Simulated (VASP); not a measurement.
A run of VASP 6.6.1 is set up as follows.

The input INCAR:

```
PREC = Accurate ; ENCUT = 520
EDIFF = 1E-6 ; ISMEAR = -1
SIGMA = 0.1 ; LREAL = F
LASPH = T ; NELM = 60
ALGO = Fast ; ISIF = 2
LWAVE = F ; LCHARG = F
GGA = PE ; NBANDS = 72
```

Contents of KPOINTS:

```
Automatic mesh
0
Gamma
  2 2 3
```

Contents of POSCAR:

```
Ta7P8
1.0
    0.0000000000      6.5991400000      0.0000000000
    6.5991400000      0.0000000000      0.0000000000
    1.6497850000      1.6497850000     -5.6429580000
Ta P
7 8
Direct
   -0.0291238637     -0.0378769739      0.1083337852
    0.2186367666      0.1392035374      0.6066653340
   -0.0286909244      0.4769087446      0.0814078361
    0.3619894792      0.5964783671      0.5897015360
    0.4752723083     -0.0382265719      0.1082816849
    0.4878024114      0.4777783779      0.0777220032
    0.8381806690      0.5884958616      0.5945256016
    0.2686687809      0.2576208261     -0.0639361484
    0.1554256251      0.4652096272      0.3737647879
    0.2699857502      0.7811429616     -0.0949213161
    0.1338400425      0.8766439533      0.4375435720
    0.7753770549      0.2490289247     -0.0847484599
    0.6368342019      0.3683807368      0.4266967785
    0.7780980392      0.7776585880     -0.0943916294
    0.6384002227      0.9019188024      0.4412572271
```

Potentials or basis: VASP PAW PBE potentials, release 64 (Ta_pv, P).

The run is started by

```sh
$ cat potpaw_PBE.64/Ta_pv/POTCAR potpaw_PBE.64/P/POTCAR > POTCAR
$ mpirun -np 1 vasp_std > vasp.out
```

(1) Predict the largest force.

(2) Estimate the pressure.

(3) Predict the band gap on the k mesh.

## Answers

(1) 3.177 eV/Å.

(2) 6.8 GPa.

(3) none (metal or under the smearing width).

Caveat: the k mesh is coarse (spacing up to 0.50 Å⁻¹), so the values aren't converged.

Run time: the PBE single point behind this (15 atoms in its input) took 2.4 min on one MPI rank of Intel Xeon 6975P-C (Granite Rapids). The host was shared with other jobs.
